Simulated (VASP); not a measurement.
# Na3LiCuPCO7 (P2_1/m) in VASP: electric field gradients with r2SCAN

Aim: the electric field gradients of Na3LiCuPCO7 with r2SCAN.

Program: VASP 6.6.1. These are calculated values, not measurements. Logs are shortened: lines on timing, memory, paths and dates and some standing lists are left out, and cuts for length are marked.

## 1. The structure

Symmetry: P2_1/m, No. 11, monoclinic system. Conventional cell: a = 5.159 Å, b = 6.436 Å, c = 9.879 Å, α = 90.00°, β = 90.44°, γ = 90.00°. Na (site symmetry m) is surrounded by 6 O at 2.43 to 2.70 Å. Na (site symmetry 1) is surrounded by 6 O at 2.29 to 2.63 Å. Li (site symmetry -1) is surrounded by 4 O at 2.04 to 2.09 Å. Around Cu (site symmetry m) lie 2 O at 1.99 Å. Around P (site symmetry m) lie 4 O at 1.54 to 1.58 Å. C (site symmetry m) has 3 O at 1.30 to 1.31 Å as nearest neighbours. Around O (site symmetry m) lie 1 C at 1.31 Å. O (site symmetry m) has 1 C at 1.30 Å as nearest neighbours.

The cell comes from a database or a generator and needn't be the stable form of this composition.

## 2. Electric field gradients, r2SCAN

File POSCAR:

```
Na3LiCuPCO7
1.0
    5.1592640000      0.0000000000      0.0000000000
    0.0000000000      6.4356930000      0.0000000000
   -0.0762550000      0.0000000000      9.8786580000
Na Li Cu P C O
6 2 2 2 2 14
Direct
    0.7712220000      0.7500000000      0.9112340000
    0.2434710000      0.0166660000      0.7599660000
    0.2434710000      0.4833340000      0.7599660000
    0.7565290000      0.5166660000      0.2400340000
    0.7565290000      0.9833340000      0.2400340000
    0.2287780000      0.2500000000      0.0887660000
    0.0000000000      0.0000000000      0.5000000000
    0.0000000000      0.5000000000      0.5000000000
    0.7199870000      0.2500000000      0.6653260000
    0.2800130000      0.7500000000      0.3346740000
    0.6563590000      0.7500000000      0.5921650000
    0.3436410000      0.2500000000      0.4078350000
    0.7320980000      0.2500000000      0.9536390000
    0.2679020000      0.7500000000      0.0463610000
    0.2664200000      0.7500000000      0.9137960000
    0.5104510000      0.2500000000      0.8891620000
    0.9505260000      0.2500000000      0.8891420000
    0.7707560000      0.9440130000      0.6694740000
    0.7707560000      0.5559870000      0.6694740000
    0.2217060000      0.2500000000      0.5531740000
    0.3578230000      0.7500000000      0.5924440000
    0.6421770000      0.2500000000      0.4075560000
    0.7782940000      0.7500000000      0.4468260000
    0.2292440000      0.0559870000      0.3305260000
    0.2292440000      0.4440130000      0.3305260000
    0.0494740000      0.7500000000      0.1108580000
    0.4895490000      0.7500000000      0.1108380000
    0.7335800000      0.2500000000      0.0862040000
```

File INCAR.step1:

```
SYSTEM = Na3LiCuPCO7
ALGO = Normal ; EDIFF = 1E-4
ENCUT = 520 ; GGA = PE
ISMEAR = -1 ; LASPH = .True.
LCHARG = .False. ; LREAL = Auto
LWAVE = .True. ; NBANDS = 106
NELM = 100 ; PREC = Accurate
SIGMA = 0.02
```

File INCAR.step2:

```
SYSTEM = Na3LiCuPCO7
ALGO = Normal ; EDIFF = 1E-8
ENCUT = 520 ; ISIF = 2
ISMEAR = -1 ; ISTART = 1
LASPH = .True. ; LCHARG = .False.
LEFG = .True. ; LMIXTAU = .True.
LREAL = Auto ; LWAVE = .False.
METAGGA = R2SCAN ; NBANDS = 106
NELM = 100 ; PREC = Accurate
SIGMA = 0.02
```

File KPOINTS:

```
k-points
0
Gamma
  4 3 2
  0 0 0
```

Potentials or basis: VASP PAW PBE potentials, release 64 (Na_pv, Li_sv, Cu, P, C, O).

Run with:

```
> cat potpaw_PBE.64/Na_pv/POTCAR potpaw_PBE.64/Li_sv/POTCAR potpaw_PBE.64/Cu/POTCAR potpaw_PBE.64/P/POTCAR potpaw_PBE.64/C/POTCAR potpaw_PBE.64/O/POTCAR > POTCAR
> cp INCAR.step1 INCAR
> mpirun -np 1 vasp_std > vasp.out
> cp INCAR.step2 INCAR
> mpirun -np 1 vasp_std > vasp.out
```

OUTCAR:

```text
SYSTEM = Na3LiCuPCO7
   EDIFF = 1E-8
   ENCUT = 520
   ISIF = 2
   ISMEAR = -1
   ISTART = 1
   LASPH = .True.
   LREAL = Auto
   METAGGA = R2SCAN
   NELM = 100
   PREC = Accurate

 ion  position               nearest neighbor table
   1  0.771  0.750  0.911-
   2  0.243  0.017  0.760-  15 2.29
   3  0.243  0.483  0.760-  15 2.29
   4  0.757  0.517  0.240-  28 2.29
   5  0.757  0.983  0.240-  28 2.29
   6  0.229  0.250  0.089-
   7  0.000  0.000  0.500-  20 2.04  23 2.04  18 2.09  24 2.09  11 2.57  12 2.57
   8  0.000  0.500  0.500-  20 2.04  23 2.04  19 2.09  25 2.09  11 2.57  12 2.57
   9  0.720  0.250  0.665-  18 1.99  19 1.99
  10  0.280  0.750  0.335-  24 1.99  25 1.99
  11  0.656  0.750  0.592-  21 1.54  23 1.57  18 1.58  19 1.58   7 2.57   8 2.57
  12  0.344  0.250  0.408-  22 1.54  20 1.57  24 1.58  25 1.58   7 2.57   8 2.57
  13  0.732  0.250  0.954-  17 1.30  16 1.30  28 1.31
  14  0.268  0.750  0.046-  26 1.30  27 1.30  15 1.31
  15  0.266  0.750  0.914-  14 1.31   3 2.29   2 2.29
  16  0.510  0.250  0.889-  13 1.30
  17  0.951  0.250  0.889-  13 1.30
  18  0.771  0.944  0.669-  11 1.58   9 1.99   7 2.09
  19  0.771  0.556  0.669-  11 1.58   9 1.99   8 2.09
  20  0.222  0.250  0.553-  12 1.57   8 2.04   7 2.04
  21  0.358  0.750  0.592-  11 1.54
  22  0.642  0.250  0.408-  12 1.54
  23  0.778  0.750  0.447-  11 1.57   8 2.04   7 2.04
  24  0.229  0.056  0.331-  12 1.58  10 1.99   7 2.09
  25  0.229  0.444  0.331-  12 1.58  10 1.99   8 2.09
  26  0.049  0.750  0.111-  14 1.30
  27  0.490  0.750  0.111-  14 1.30
  28  0.734  0.250  0.086-  13 1.31   5 2.29   4 2.29

  LATTYP: Found a simple monoclinic cell.
 ALAT       =     5.1592640000
 B/A-ratio  =     1.2474052501
 C/A-ratio  =     1.9147987597
 COS(beta)  =    -0.0077189359

  Lattice vectors:

 A1 = (   5.1592640000,   0.0000000000,   0.0000000000)
 A2 = (   0.0000000000,   6.4356930000,   0.0000000000)
 A3 = (  -0.0762550000,   0.0000000000,   9.8786580000)

Analysis of symmetry for initial positions (statically):
=====================================================================
 Subroutine PRICEL returns:
[... 1430 lines left out ...]
     98       9.9032      0.00000
 [bands above 98 left out]

------------------------ aborting loop because EDIFF is reached ----------------------------------------

  FORCE on cell =-STRESS in cart. coord.  units (eV):
  Direction    XX          YY          ZZ          XY          YZ          ZX
  --------------------------------------------------------------------------------------
  -------------------------------------------------------------------------------------
  Total      -11.5197576     -8.0665005     -9.9001289      0.0000000      0.0000000     -0.2084695
  in kB      -56.2694800    -39.4016788    -48.3582317      0.0000000      0.0000000     -1.0182916
  external PRESSURE =     -48.0097968 kB  Pullay stress =       0.0000000 kB

 VOLUME and BASIS-vectors are now :
 -----------------------------------------------------------------------------
  energy-cutoff  :      520.00
  volume of cell :      328.01
      direct lattice vectors                 reciprocal lattice vectors
     5.159264000  0.000000000  0.000000000     0.193826096  0.000000000  0.001496176
     0.000000000  6.435693000  0.000000000     0.000000000  0.155383422  0.000000000
    -0.076255000  0.000000000  9.878658000     0.000000000  0.000000000  0.101228325

 POSITION                                       TOTAL-FORCE (eV/Angst)
 -----------------------------------------------------------------------------------
      3.90945      4.82677      9.00177        -0.040813      0.000000      0.088436
      1.19818      0.10726      7.50744        -0.065874      0.027927      0.033906
      1.19818      3.11059      7.50744        -0.065874     -0.027927      0.033906
      3.88483      3.32510      2.37121         0.065874      0.027927     -0.033906
      3.88483      6.32844      2.37121         0.065874     -0.027927     -0.033906
      1.17356      1.60892      0.87689         0.040813      0.000000     -0.088436
[... 20 lines left out ...]
      2.51726      4.82677      1.09493        -0.540978     -0.000000     -0.294518
      3.77816      1.60892      0.85158         0.000264      0.000000     -0.402662
 -----------------------------------------------------------------------------------
    total drift:                                0.000000      0.000000     -0.000000

  FREE ENERGIE OF THE ION-ELECTRON SYSTEM (eV)
  ---------------------------------------------------
  free  energy   TOTEN  =      -223.5788443574 eV

  energy  without entropy=     -223.5788443574  energy(sigma->0) =     -223.57884436

 Electric field gradients (V/A^2)
---------------------------------------------------------------------
 ion       V_xx      V_yy      V_zz      V_xy      V_xz      V_yz
---------------------------------------------------------------------
   1      -8.317    18.126    -9.809     0.000    -0.125     0.000
   2       6.270    -1.636    -4.633     0.214    -0.378     0.244
   3       6.270    -1.636    -4.633    -0.214    -0.378    -0.244
   4       6.270    -1.636    -4.633    -0.214    -0.378    -0.244
   5       6.270    -1.636    -4.633     0.214    -0.378     0.244
   6      -8.317    18.126    -9.809     0.000    -0.125    -0.000
[... 20 lines left out ...]
  27      59.717    -6.265   -53.452     0.000   104.665    -0.000
  28    -113.100   -12.068   125.168    -0.000     0.684    -0.000
---------------------------------------------------------------------

 Electric field gradients after diagonalization (V/A^2)
 (convention: |V_zz| > |V_xx| > |V_yy|)
----------------------------------------------------------------------
 ion       V_xx      V_yy      V_zz     asymmetry (V_yy - V_xx)/ V_zz
----------------------------------------------------------------------
   1      -9.819    -8.307    18.126       0.083
   2      -4.667    -1.621     6.288       0.485
   3      -4.667    -1.621     6.288       0.485
   4      -4.667    -1.621     6.288       0.485
   5      -4.667    -1.621     6.288       0.485
   6      -9.819    -8.307    18.126       0.083
[... 20 lines left out ...]
  27    -115.849    -6.265   122.114       0.897
  28    -113.102   -12.068   125.170       0.807
----------------------------------------------------------------------

           NMR quadrupolar parameters

 Cq : quadrupolar parameter    Cq=e*Q*V_zz/h
 eta: asymmetry parameters     (V_yy - V_xx)/ V_zz
 Q  : nuclear electric quadrupole moment in mb (millibarn)
----------------------------------------------------------------------
 ion       Cq(MHz)       eta       Q (mb)
----------------------------------------------------------------------
   1       0.044       0.083       1.000
   2       0.015       0.485       1.000
   3       0.015       0.485       1.000
   4       0.015       0.485       1.000
   5       0.015       0.485       1.000
   6       0.044       0.083       1.000
[... 20 lines left out ...]
  27       0.295       0.897       1.000
  28       0.303       0.807       1.000
----------------------------------------------------------------------
```

It took 24 min on 1 thread of Intel Xeon 6975P-C (Granite Rapids), shared host; peak memory 0.59 GiB.

Results:

```yaml
Free_energy: -223.5788 eV
Largest_force: 0.724 eV/Å
Band_gap_on_the_k_mesh: 1.97 eV, indirect (least direct gap 2.19 eV)
```

Forces on the atoms (eV/Å):
```
Na  -0.041  0.000  0.088
Na  -0.066  0.028  0.034
Na  -0.066 -0.028  0.034
Na   0.066  0.028 -0.034
Na   0.066 -0.028 -0.034
Na   0.041  0.000 -0.088
Li   0.000  0.000  0.000
Li   0.000  0.000  0.000
Cu  -0.023  0.000  0.179
Cu   0.023  0.000 -0.179
P   -0.129  0.000  0.017
P    0.129  0.000 -0.017
C   -0.098  0.000 -0.081
C    0.098  0.000  0.081
O    0.000  0.000  0.403
O    0.541  0.000  0.295
O   -0.350  0.000  0.330
O   -0.208 -0.358 -0.344
O   -0.208  0.358 -0.344
O    0.304  0.000 -0.638
O    0.712  0.000  0.129
O   -0.712  0.000 -0.129
O   -0.304  0.000  0.638
O    0.208  0.358  0.344
O    0.208 -0.358  0.344
O    0.350  0.000 -0.330
O   -0.541  0.000 -0.295
O    0.000  0.000 -0.403
```

Electric field gradients, principal values (V/Å²):
```tsv
atom	Vxx	Vyy	Vzz
1 Na	-8.307	-9.819	18.126
2 Na	-1.621	-4.667	6.288
3 Na	-1.621	-4.667	6.288
4 Na	-1.621	-4.667	6.288
5 Na	-1.621	-4.667	6.288
6 Na	-8.307	-9.819	18.126
7 Li	0.110	0.699	-0.810
8 Li	0.110	0.699	-0.810
9 Cu	-22.295	-56.344	78.640
10 Cu	-22.295	-56.344	78.640
11 P	10.864	12.966	-23.830
12 P	10.864	12.966	-23.830
13 C	-18.936	-20.650	39.586
14 C	-18.936	-20.650	39.586
15 O	-12.068	-113.102	125.170
16 O	-6.265	-115.849	122.114
17 O	1.306	121.449	-122.755
18 O	-39.302	-54.151	93.453
19 O	-39.302	-54.151	93.453
20 O	-41.938	-46.839	88.777
21 O	-37.460	-48.988	86.448
22 O	-37.460	-48.988	86.448
23 O	-41.938	-46.839	88.777
24 O	-39.302	-54.151	93.453
25 O	-39.302	-54.151	93.453
26 O	1.306	121.449	-122.755
27 O	-6.265	-115.849	122.114
28 O	-12.068	-113.102	125.170
```

Caveat: the cutoff is under 1.25 times the usual one of these potentials, so pressure, stress and relaxed cells hold a basis-set (Pulay) error; the PAW data sets were made with another functional, which shifts forces and pressure a little; an odd mesh through Γ misses points on the zone boundary, where band edges often lie. r2SCAN opens gaps a little over a GGA but as a rule still falls short of measured ones.
